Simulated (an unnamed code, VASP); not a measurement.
**YSi in two plane-wave programs**

One calculation is typed for both programs; each brings its own data sets and cutoff. How far apart do they land? The cell is taken from a series of VASP runs on this material, whose earlier steps may have relaxed, scaled or displaced it; both programs get it as it stands.

Main program and level: unnamed code; plane waves, with VASP 6.6.1 beside it; relaxation of cell and atoms at PBEsol with D3(BJ).

## (1) Starting point

It takes space group Cmcm (No. 63, orthorhombic). Conventional cell: a = 4.188 Å, b = 10.338 Å, c = 3.763 Å, α = 90.00°, β = 90.00°, γ = 90.00°. Nearest to Y lie 7 Si at 2.89 to 3.07 Å. Nearest to Si lie 2 Si at 2.46 Å and 7 Y at 2.89 to 3.07 Å. Farther neighbours are not listed.

As a file:

```cif
data_structure
_symmetry_space_group_name_H-M 'P 1'
_symmetry_Int_Tables_number 1
_cell_length_a 5.5772
_cell_length_b 5.5772
_cell_length_c 3.7630
_cell_angle_alpha 90.000
_cell_angle_beta 90.000
_cell_angle_gamma 135.897
_cell_volume 81.46
loop_
_atom_site_label
_atom_site_type_symbol
_atom_site_fract_x
_atom_site_fract_y
_atom_site_fract_z
_atom_site_occupancy
Y1 Y 0.85904 0.14096 0.25000 1
Y2 Y 0.14096 0.85904 0.75000 1
Si3 Si 0.57630 0.42370 0.25000 1
Si4 Si 0.42370 0.57630 0.75000 1
```

## (2) VASP: relaxation of cell and atoms, PBEsol with D3(BJ)

The relaxed volume is the usual yardstick between codes: its relative difference is about their pressure difference at one cell divided by the bulk modulus.

Lines of VASP's logs that name or quote its potential files are left out.

Input file INCAR:

```
SYSTEM = YSi
PREC = Accurate
ENCUT = 450
EDIFF = 1E-06
NELM = 100
ISMEAR = 1
SIGMA = 0.15
LREAL = .FALSE.
ALGO = Normal
GGA = PS
IVDW = 12
NBANDS = 21
LORBIT = 11
LWAVE = .FALSE.
LCHARG = .FALSE.
KPAR = 4
IBRION = 2
NSW = 50
ISIF = 3
EDIFFG = -0.01
```

Input file POSCAR:

```
YSi
1.0
    2.0939140474     -5.1692233008      0.0000000000
    2.0939140474      5.1692233008      0.0000000000
    0.0000000000      0.0000000000      3.7630233803
Y Si
2 2
Direct
    0.8590437016      0.1409562984      0.2500000000
    0.1409562984      0.8590437016      0.7500000000
    0.5762998703      0.4237001297      0.2500000000
    0.4237001297      0.5762998703      0.7500000000
```

Input file KPOINTS:

```
Automatic mesh
0
Gamma
10 10 10
0 0 0
```

PAW data sets: Y_sv and Si (PBE family, release 64).

On the command line:

```sh
> mpirun -np 4 vasp_std
```

Numbers of over 12 decimals in the logs are rounded to 6 here.

The log of the run:

```text
[banner, memory and clock lines left out]
running    4 mpi-ranks, on    1 nodes
 distrk:  each k-point on    1 cores,    4 groups
 distr:  one band on    1 cores,    1 groups

 POSCAR found type information on POSCAR Y Si
 POSCAR found :  2 types and       4 ions
|                                                                             |
|               ----> ADVICE to this user running VASP <----                  |
|                                                                             |
|     You enforced a specific xc type in the INCAR file but a different       |
|     [... a line on the potential file left out ...]
|     I HOPE YOU KNOW WHAT YOU ARE DOING!                                     |
|                                                                             |

 LDA part: xc-table for (Slater+PW92), standard interpolation
 POSCAR, INCAR and KPOINTS ok, starting setup
 FFT: planning ... GRIDC
 FFT: planning ... GRID_SOFT
 FFT: planning ... GRID
 WAVECAR not read
 entering main loop
       N       E                     dE             d eps       ncg     rms          rms(c)
DAV:   1     0.111172767702E+03    0.11117E+03   -0.13417E+04  7812   0.121E+03
DAV:   2    -0.201212400951E+02   -0.13129E+03   -0.12604E+03  9150   0.271E+02
DAV:   3    -0.297476692187E+02   -0.96264E+01   -0.94939E+01 13560   0.481E+01
DAV:   4    -0.301250001406E+02   -0.37733E+00   -0.37629E+00 10121   0.959E+00
DAV:   5    -0.301352507258E+02   -0.10251E-01   -0.10249E-01 11661   0.146E+00    0.449E+01
DAV:   6    -0.289358728967E+02    0.11994E+01   -0.27647E+00  9051   0.761E+00    0.307E+01
DAV:   7    -0.288905836512E+02    0.45289E-01   -0.22511E+00 11862   0.696E+00    0.505E+00
DAV:   8    -0.288230147130E+02    0.67569E-01   -0.61284E-01  8860   0.362E+00    0.138E+00
DAV:   9    -0.288220137687E+02    0.10009E-02   -0.27485E-02 11142   0.955E-01    0.317E-01
DAV:  10    -0.288218634543E+02    0.15031E-03   -0.14592E-03 11001   0.273E-01    0.945E-02
DAV:  11    -0.288218507739E+02    0.12680E-04   -0.86725E-05 11697   0.554E-02    0.508E-02
DAV:  12    -0.288218486404E+02    0.21335E-05   -0.14137E-05  9785   0.231E-02    0.178E-02
DAV:  13    -0.288218488809E+02   -0.24050E-06   -0.28006E-06  8013   0.105E-02
   1 F= -.30523271E+02 E0= -.30524405E+02  d E =-.305233E+02
 curvature:   0.00 expect dE= 0.000E+00 dE for cont linesearch  0.000E+00
 trial: gam= 0.00000 g(F)=  0.199E-05 g(S)=  0.792E-05 ort = 0.000E+00 (trialstep = 0.100E+01)
 search vector abs. value=  0.991E-05
 reached required accuracy - stopping structural energy minimisation
```

Hardware: 4 MPI ranks of AMD EPYC 7R43 (Zen 3), shared host.

OUTCAR, selected parts (step 2):

```text
ion  position               nearest neighbor table
   1  0.859  0.141  0.250-   4 2.89   4 2.89   4 2.89   4 2.89   3 2.92   3 3.07   3 3.07   2 3.47
                             2 3.47   2 3.61   2 3.61   2 3.61   2 3.61
   2  0.141  0.859  0.750-   3 2.89   3 2.89   3 2.89   3 2.89   4 2.92   4 3.07   4 3.07   1 3.47
                             1 3.47   1 3.61   1 3.61   1 3.61   1 3.61
   3  0.576  0.424  0.250-   4 2.46   4 2.46   2 2.89   2 2.89   2 2.89   2 2.89   1 2.92   1 3.07
                             1 3.07
   4  0.424  0.576  0.750-   3 2.46   3 2.46   1 2.89   1 2.89   1 2.89   1 2.89   2 2.92   2 3.07
                             2 3.07

  LATTYP: Found a base centered orthorhombic cell.
 ALAT       =     4.1878280948
 B/A-ratio  =     2.4686893463
 C/A-ratio  =     0.8985620458

 Subroutine GETGRP returns: Found  8 space group operations
 (whereof  4 operations were pure point group operations)

The static configuration has the point symmetry C_2h.
 The point group associated with its full space group is D_2h.

 Found    186 irreducible k-points:

   k-points           NKPTS =    186   k-points in BZ     NKDIM =    186   number of bands    NBANDS=     21

   dimension x,y,z NGX =    40 NGY =   40 NGZ =   28
   dimension x,y,z NGXF=    80 NGYF=   80 NGZF=   56

   ENCUT  =  450.0 eV  33.07 Ry    5.75 a.u.   9.65  9.65  6.51*2*pi/ulx,y,z

   NELECT =      30.0000    total number of electrons

 k-points in reciprocal lattice and weights: Automatic mesh
   0.00000000  0.00000000  0.00000000       0.001
   0.10000000  0.00000000  0.00000000       0.004
   0.20000000  0.00000000  0.00000000       0.004
   0.30000000  0.00000000  0.00000000       0.004
   0.40000000  0.00000000  0.00000000       0.004
   0.50000000  0.00000000  0.00000000       0.002
   0.10000000  0.10000000  0.00000000       0.002
   0.20000000  0.10000000  0.00000000       0.004
   0.30000000  0.10000000  0.00000000       0.004
[...]
-0.40000000  0.40000000  0.50000000       0.002
   0.50000000  0.50000000  0.50000000       0.001

 average (electrostatic) potential at core
       1 -33.8611       2 -33.8611       3 -82.8526       4 -82.8526

 E-fermi :   5.8304

 k-point     1 :       0.0000    0.0000    0.0000
  band No.  band energies     occupation
    ...
     10      -0.1899      2.00000
     11       3.0674      2.00000
     12       3.5192      2.00000
     13       4.2517      2.00000
     14       4.4656      2.00000
     15       6.1083     -0.02500
     16       6.7227     -0.00000
     17       7.6895     -0.00000
     18       8.5504     -0.00000
     19       8.5588     -0.00000
    ...

 k-point     2 :       0.1000    0.0000    0.0000
  band No.  band energies     occupation
    ...
     10      -0.1260      2.00000
     11       2.5550      2.00000
     12       3.9445      2.00000
     13       4.1858      2.00000
     14       4.4960      2.00000
     15       6.2320     -0.00101
     16       6.4915     -0.00000
     17       7.3767     -0.00000
     18       7.9272     -0.00000
     19       8.9710      0.00000
    ...

 k-point     3 :       0.2000    0.0000    0.0000
  band No.  band energies     occupation
    ...
     10       0.0424      2.00000
     11       1.9999      2.00000
     12       3.9983      2.00000
     13       4.1974      2.00000
     14       4.3996      2.00000
     15       6.1539     -0.00933
     16       6.8103     -0.00000
     17       7.0282     -0.00000
     18       7.4440     -0.00000
     19       8.2807     -0.00000
    ...

 Edisp (eV)   -1.70142

  Total      -0.00747     0.00404    -0.02418     0.00000    -0.00000     0.00000
  in kB      -0.14700     0.07953    -0.47561     0.00000    -0.00000     0.00000
  external pressure =       -0.18 kB  Pullay stress =        0.00 kB

  energy-cutoff  :      450.00
  volume of cell :       81.46
      direct lattice vectors                 reciprocal lattice vectors
     2.093914047 -5.169223301  0.000000000     0.238787261 -0.096726330  0.000000000
     2.093914047  5.169223301  0.000000000     0.238787261  0.096726330  0.000000000
     0.000000000  0.000000000  3.763023380     0.000000000  0.000000000  0.265743765

 POSITION                                       TOTAL-FORCE (eV/Angst)
 -----------------------------------------------------------------------------------
      2.09391     -3.71195      0.94076         0.000000      0.001176     -0.000000
      2.09391      3.71195      2.82227         0.000000     -0.001176      0.000000
      2.09391     -0.78882      0.94076         0.000000     -0.004387      0.000000
      2.09391      0.78882      2.82227         0.000000      0.004387      0.000000
 -----------------------------------------------------------------------------------
    total drift:                               -0.000000     -0.000000     -0.000000

  FREE ENERGIE OF THE ION-ELECTRON SYSTEM (eV)
  ---------------------------------------------------
  free  energy   TOTEN  =       -30.5232708500 eV

  energy  without entropy=      -30.5266742097  energy(sigma->0) =      -30.52440530

 reached required accuracy - stopping structural energy minimisation

 total charge
# of ion       s       p       d       f       tot
--------------------------------------------------
    1        2.194   6.413   1.136   0.032   9.775
    2        2.194   6.413   1.136   0.032   9.775
    3        0.765   0.930   0.000   0.000   1.695
    4        0.765   0.930   0.000   0.000   1.695
--------------------------------------------------
tot          5.918  14.686   2.272   0.064  22.939

[... 3 further parts left out ...]
```

CONTCAR:

```
YSi
   1.00000000000000
     2.0939140474000002   -5.1692233007999997    0.0000000000000000
     2.0939140474000002    5.1692233007999997    0.0000000000000000
     0.0000000000000000    0.0000000000000000    3.7630233802999999
  Y               Si
     2     2
Direct
     0.8590437016000010    0.1409562983999990    0.2500000000000000
     0.1409562983999990    0.8590437016000010    0.7500000000000000
     0.5762998702999980    0.4237001297000020    0.2500000000000000
     0.4237001297000020    0.5762998702999980    0.7500000000000000
```

Dispersion corrections of this kind ignore metallic screening and tend to overbind metals. The run keeps the 8 symmetry operations of its start, so it cannot find a distortion of lower symmetry.

## (3) the unnamed code: relaxation of cell and atoms, PBEsol with D3(BJ)

The unnamed code runs on its default PAW (the set named soft_2) files.

The same cell, functional, mesh and smearing now go to the unnamed code, which takes its cutoff from its data sets.

Input file input.yaml:

```yaml
crystal:
  lattice:
    - [2.0939140474, -5.1692233008, 0.0]
    - [2.0939140474, 5.1692233008, 0.0]
    - [0.0, 0.0, 3.7630233803]
  atoms:
    - { symbol: "Y", position: [0.8590437016, 0.1409562984, 0.25] }
    - { symbol: "Y", position: [0.1409562984, 0.8590437016, 0.75] }
    - { symbol: Si, position: [0.5762998703, 0.4237001297, 0.25] }
    - { symbol: Si, position: [0.4237001297, 0.5762998703, 0.75] }
hamiltonian:
  xc: pbesol
  pseudopotentials: { kind: paw }
  dispersion: d3bj
kpoints:
  mp_grid: { grid: [10, 10, 10] }
scf:
  occupations: { method: methfessel_paxton, width: 0.15 }
relax:
  f_tol: 0.01
  max_steps: 60
  cell: { stress_tol: 0.05 }
output:
  forces: true
  stress: true
```

On the command line:

```sh
> dft run input.yaml --threads 4 --pin off --max-ram 9216MiB --backend cpu --events-out ev --progress --plain --runs-dir out
```

The log of the run:

```text
Engine: dft, aarch64-unknown-linux-gnu
Pseudopotentials: kind: paw
Pseudopotential: Y, paw, valence charge 11, recommended cutoff 420 eV (normal), Y.paw
Pseudopotential: Si, paw, valence charge 4, recommended cutoff 420 eV (normal), Si.paw
Functional definition: PBEsol
  exchange = pbesol_x
  correlation = pbesol_c
Crystal: 4 atoms, lattice volume = 81.461 Å³
Basis set: ecut = 420 eV, 1595 PW (Γ), exchange–correlation on 80×80×54 points (8 copies of the dense FFT grid, shifted against one another)
Bands: 19, of which v1, the nominal top of the filled ones, is band 15 counted from 1 (14 counted from 0)
Symmetry: 8 space group operations
Space group: Cmcm (ITA 63), of the structure as read, at distance tolerance 4.3e-5 Å
k-points: 186 of 1000
Non-local potential: Y, projectors of the file, l = 0: 3, l = 1: 2, l = 2: 2, l = 3: 1
Non-local potential: Si, projectors of the file, l = 0: 2, l = 1: 2, l = 2: 2
PAW form: soft (Blöchl's): semilocal exchange-correlation on the pseudo side does not see the compensation charge
PAW frozen core: Y, regenerated for the run's functional, and the local potential with it (the file was generated under x = pbe(κ = 0.804, μ = 0.219515), c = pbe(β = 0.066725))
PAW frozen core: Si, regenerated for the run's functional, and the local potential with it (the file was generated under x = pbe(κ = 0.804, μ = 0.219515), c = pbe(β = 0.066725))
PAW one-centre angular grid: Y, 590 points (default); XC on 64 Gauss nodes
PAW one-centre angular grid: Si, 110 points (default); XC on 64 Gauss nodes
Initial density: superposition of atomic densities (neutral atoms: chi_scale 0, normalization atom), corrected by the library's trained network
Initial wavefunctions: pseudopotential atomic-orbital guess
Functional: x = pbesol(κ = 0.804, μ = 0.123457), c = pbesol(β = 0.046)
SCF iter   1: F=—  HF=-8838.528983 eV  |F-HF|=—  |Δ(HF+E_count)|=         —  Δρ=2.95e-3  dr2=9.57e-3  ethr=1.77e-3  ⟨swp⟩=5.3  Hψ=17765  notcnv=0
preconditioner: auto → Kerker (q_TF=auto, 2.310 Å⁻¹)  [metal: Δε(μ)=0.020 eV  Ē_g=5.711 eV  σ=0.150 eV  W_gap=0.11  n_scr=12 (ndim 8)  ℏωp=15.4 eV  f_vac=0.000  D(μ)=1.48/eV (n_scr^D=8)]
SCF iter   2: F=—  HF=-8838.526753 eV  |F-HF|=—  |Δ(HF+E_count)|=   2.23e-3  S|Δr|=    0.00e0  Δρ=1.72e-3  dr2=3.41e-3  ethr=3.19e-5  ⟨swp⟩=1.8  Hψ=6053  notcnv=0
SCF iter   3: F=—  HF=-8838.526142 eV  |F-HF|=—  |Δ(HF+E_count)|=   6.10e-4  S|Δr|=    0.00e0  Δρ=2.26e-4  dr2=1.06e-4  ethr=1.14e-5  ⟨swp⟩=2.0  Hψ=4570  notcnv=0
SCF iter   4: F=—  HF=-8838.526116 eV  |F-HF|=—  |Δ(HF+E_count)|=   2.57e-5  S|Δr|=    0.00e0  Δρ=7.26e-5  dr2=6.20e-6  ethr=3.54e-7  ⟨swp⟩=2.0  Hψ=4578  notcnv=0
SCF iter   5: F=—  HF=-8838.526117 eV  |F-HF|=—  |Δ(HF+E_count)|=   3.10e-7  S|Δr|=    0.00e0  Δρ=1.28e-5  dr2=1.68e-7  ethr=2.07e-8  ⟨swp⟩=2.2  Hψ=4627  notcnv=0
SCF iter   6: F=-8838.526117 eV  HF=-8838.526117 eV  |F-HF|=9.06e-10  |Δ(HF+E_count)|=   1.15e-8  S|Δr|=    0.00e0  Δρ=1.97e-6  dr2=2.89e-9  ethr=3.33e-10  ⟨swp⟩=4.0  Hψ=11256  notcnv=0
SCF 1 converged in 6 iterations: F = -8838.526117 eV  dr2 = 2.89e-9
  greatest PAW one-centre occupation: 0.992 electrons in one spin orbital (limit 2), on the Y atom at site 1 (counted from 0), in its partial waves of l = 0
relax step   1: F+E_penalty+E_count = -8838.52611678 eV  Δ(F+E_penalty+E_count) = +0.000e0 eV  max|allowed force component| = 4.277e-3 eV/Å  Δτ_max = 0.0000 Å  P = +0.019 GPa  Ω = 81.461 Å³  (6 SCF iters, dr2 threshold 1.00e-7 eV, accepted)
[...]
relax step   2: F+E_penalty+E_count = -8838.52610871 eV  Δ(F+E_penalty+E_count) = +8.076e-6 eV  max|allowed force component| = 5.459e-3 eV/Å  Δτ_max = 0.0006 Å  P = -0.013 GPa  Ω = 81.483 Å³  energy of the carried Pulay correction = -2.448e-6 eV  (4 SCF iters, dr2 threshold 6.77e-9 eV, rejected (line search))
[...]
relax step   3: F+E_penalty+E_count = -8838.52612114 eV  Δ(F+E_penalty+E_count) = -4.356e-6 eV  max|allowed force component| = 8.121e-4 eV/Å  Δτ_max = 0.0003 Å  P = -0.001 GPa  Ω = 81.476 Å³  energy of the carried Pulay correction = -1.550e-6 eV  (5 SCF iters, accepted)
[...]
relax step   4: F+E_penalty+E_count = -8838.52612250 eV  Δ(F+E_penalty+E_count) = -1.361e-6 eV  max|allowed force component| = 8.113e-4 eV/Å  Δτ_max = 0.0000 Å  P = -0.000 GPa  Ω = 81.476 Å³  stress off target by 2.46e-3 GPa  SCF on the basis re-selected at this cell (its energy is not comparable with the rows above)  (3 SCF iters)
basis re-selected at this cell: Δ(F+E_penalty+E_count) = -1.361e-6 eV, ΔP = +0.000 GPa vs the last step (what re-selecting the basis moved, of the pressure what is left beyond the Pulay correction that the steps carried, after the strain that the cell walked since its last selection, with what the two solves' SCF thresholds leave and, on support functions, any second-order correction that the steps lacked; it is no m [...]
SCF converged after 3 iterations
Stability not checked: this state was not tested for a lower state beside it, because cold or Methfessel-Paxton smearing, or corrected tetrahedra, fill the levels in a way that the test cannot read (fill_not_monotonic; see scf.lower_state_search)
Free energy (F): -8838.526123 eV
Harris-Foulkes:  -8838.526123 eV  (|F-HF|=3.64e-12)
Internal energy: -8838.529530 eV  (E = F + TS)
E sigma→0 (E₀):  -8838.526974 eV
Entropy (-TS):   0.003407 eV (0.852 meV/atom)
Fermi energy:    11.099571 eV
--- Per-component energies (eV) ---
  E_band       = -150.047679
  E_kinetic    = 699.369408
  E_local      = -1140.746005  (includes V_loc(G=0)·N_el)
  E_nonlocal   = 154.860145
  E_hartree    = 373.770753
  E_xc         = -457.943697
  E_vxc        = -496.821098  (∫ρ·V_xc dr)
  E_paw        = -6544.883654  (= ΣΔE_a)
  E_vpaw       = -114.251595  (= ΣTr[D̂ρ^β])
  E_aug_tail   = 0.000018  (compensation charges beyond the density's cutoff)
  E_ewald      = -1921.615514
  E_disp       = -1.701651  (pairwise vdW)
  E_core_change = 0.360667  (= ΣΔE_core)
  E_smearing   = 0.003407  (= −TS)
  E_closure    = 0.000000  (closes the sum)
  Σ components = -8838.526123   (vs F -8838.526123, Δ=0.00e0)
--- Forces (eV/Å), atoms counted from 1 ---
  atom   1  Y      0.00000000     0.00081126     0.00000000
  atom   2  Y     -0.00000000    -0.00081126     0.00000000
  atom   3  Si     0.00000000    -0.00045702     0.00000000
  atom   4  Si    -0.00000000     0.00045702     0.00000000
  max |Σ_I F_I| component: 2.71e-19 eV/Å
--- Stress (GPa, compression-positive) ---
       -0.002462      -0.000000      -0.000000
       -0.000000      -0.001305       0.000000
       -0.000000       0.000000       0.002318
  P = ⅓ Tr σ = -0.0005 GPa (-0.005 kbar)
--- Relaxed structure (3 steps of the walk, 2 accepted, 1 SCFs on fresh bases) ---
  F+E_penalty+E_count = -8838.52612250 eV   max|allowed force component| = 8.113e-4 eV/Å   (the final SCF, on the basis selected at the relaxed cell)
  cell:  # Å, volume = 81.4759 Å³
    - [2.094304, -5.170250, 0.0]
    - [2.094304, 5.170250, 0.0]
    - [0.0, 0.0, 3.762253]
  atoms:
    - { symbol: Y, position: [0.859040, 0.140960, 0.25] }
    - { symbol: Y, position: [0.140960, 0.859040, 0.750000] }
    - { symbol: Si, position: [0.576327, 0.423673, 0.25] }
    - { symbol: Si, position: [0.423673, 0.576327, 0.750000] }
```

The job ended after 12 s (4 threads of Arm Neoverse V2, shared host; peak memory 0.56 GiB).

## (4) Side by side

Known differences besides the potentials themselves: both relaxations stop at a tolerance, which leaves soft axes loose, and VASP keeps its plane-wave basis; the cutoff is 420 eV in the unnamed code and 450 eV in VASP; the unnamed code makes its cores anew for this functional, VASP keeps those of its PBE data sets; VASP leaves aspherical gradient terms in its spheres out (LASPH is not set), the unnamed code keeps them; the unnamed code adds a Pulay correction to the stress that steers its cell, VASP none. Total energies have different zeros and are not compared.

Both answers:

| quantity | unnamed code | VASP | difference |
| --- | --- | --- | --- |
| volume (Å³) | 81.48 | 81.46 | +0.02 % |
| edge a after relaxation, in the typed setting (Å) | 5.578 | 5.577 | +0.02 % |
| edge c after relaxation, in the typed setting (Å) | 3.762 | 3.763 | -0.02 % |

The walks stopped with 0.00 GPa left in the unnamed code and -0.02 GPa in VASP; each walk ends within a tolerance, so the volume difference is uncertain by about these residues over the bulk modulus, most in soft cells.

## (5) Outcome

* difference in edge a after relaxation, in the typed setting (relaxation of cell and atoms, PBEsol with D3(BJ)): 0.020 %

**Reading.** The difference in edge a after relaxation, in the typed setting is 0.020 % (relaxation of cell and atoms, PBEsol with D3(BJ)), within the 1.2 % picked in this series as the mark of a large difference, as far as the stopping tolerances let one tell. Such differences can come from data sets, numerical settings and the points named under the comparisons, not from the functional's error against experiment.

[Lines on the potential files, build, host, timing and source positions are cut from VASP's logs without a mark.]

[Logs are printed without paths, hosts, clocks, repeated set-up lines and the standing remarks that a program may print on its own settings, such as how far it seeks lower states.]

[Hosts, paths, dates, database ids (printed as entryN), source tags and the programs' standing remarks are cut or masked in the printed files.]
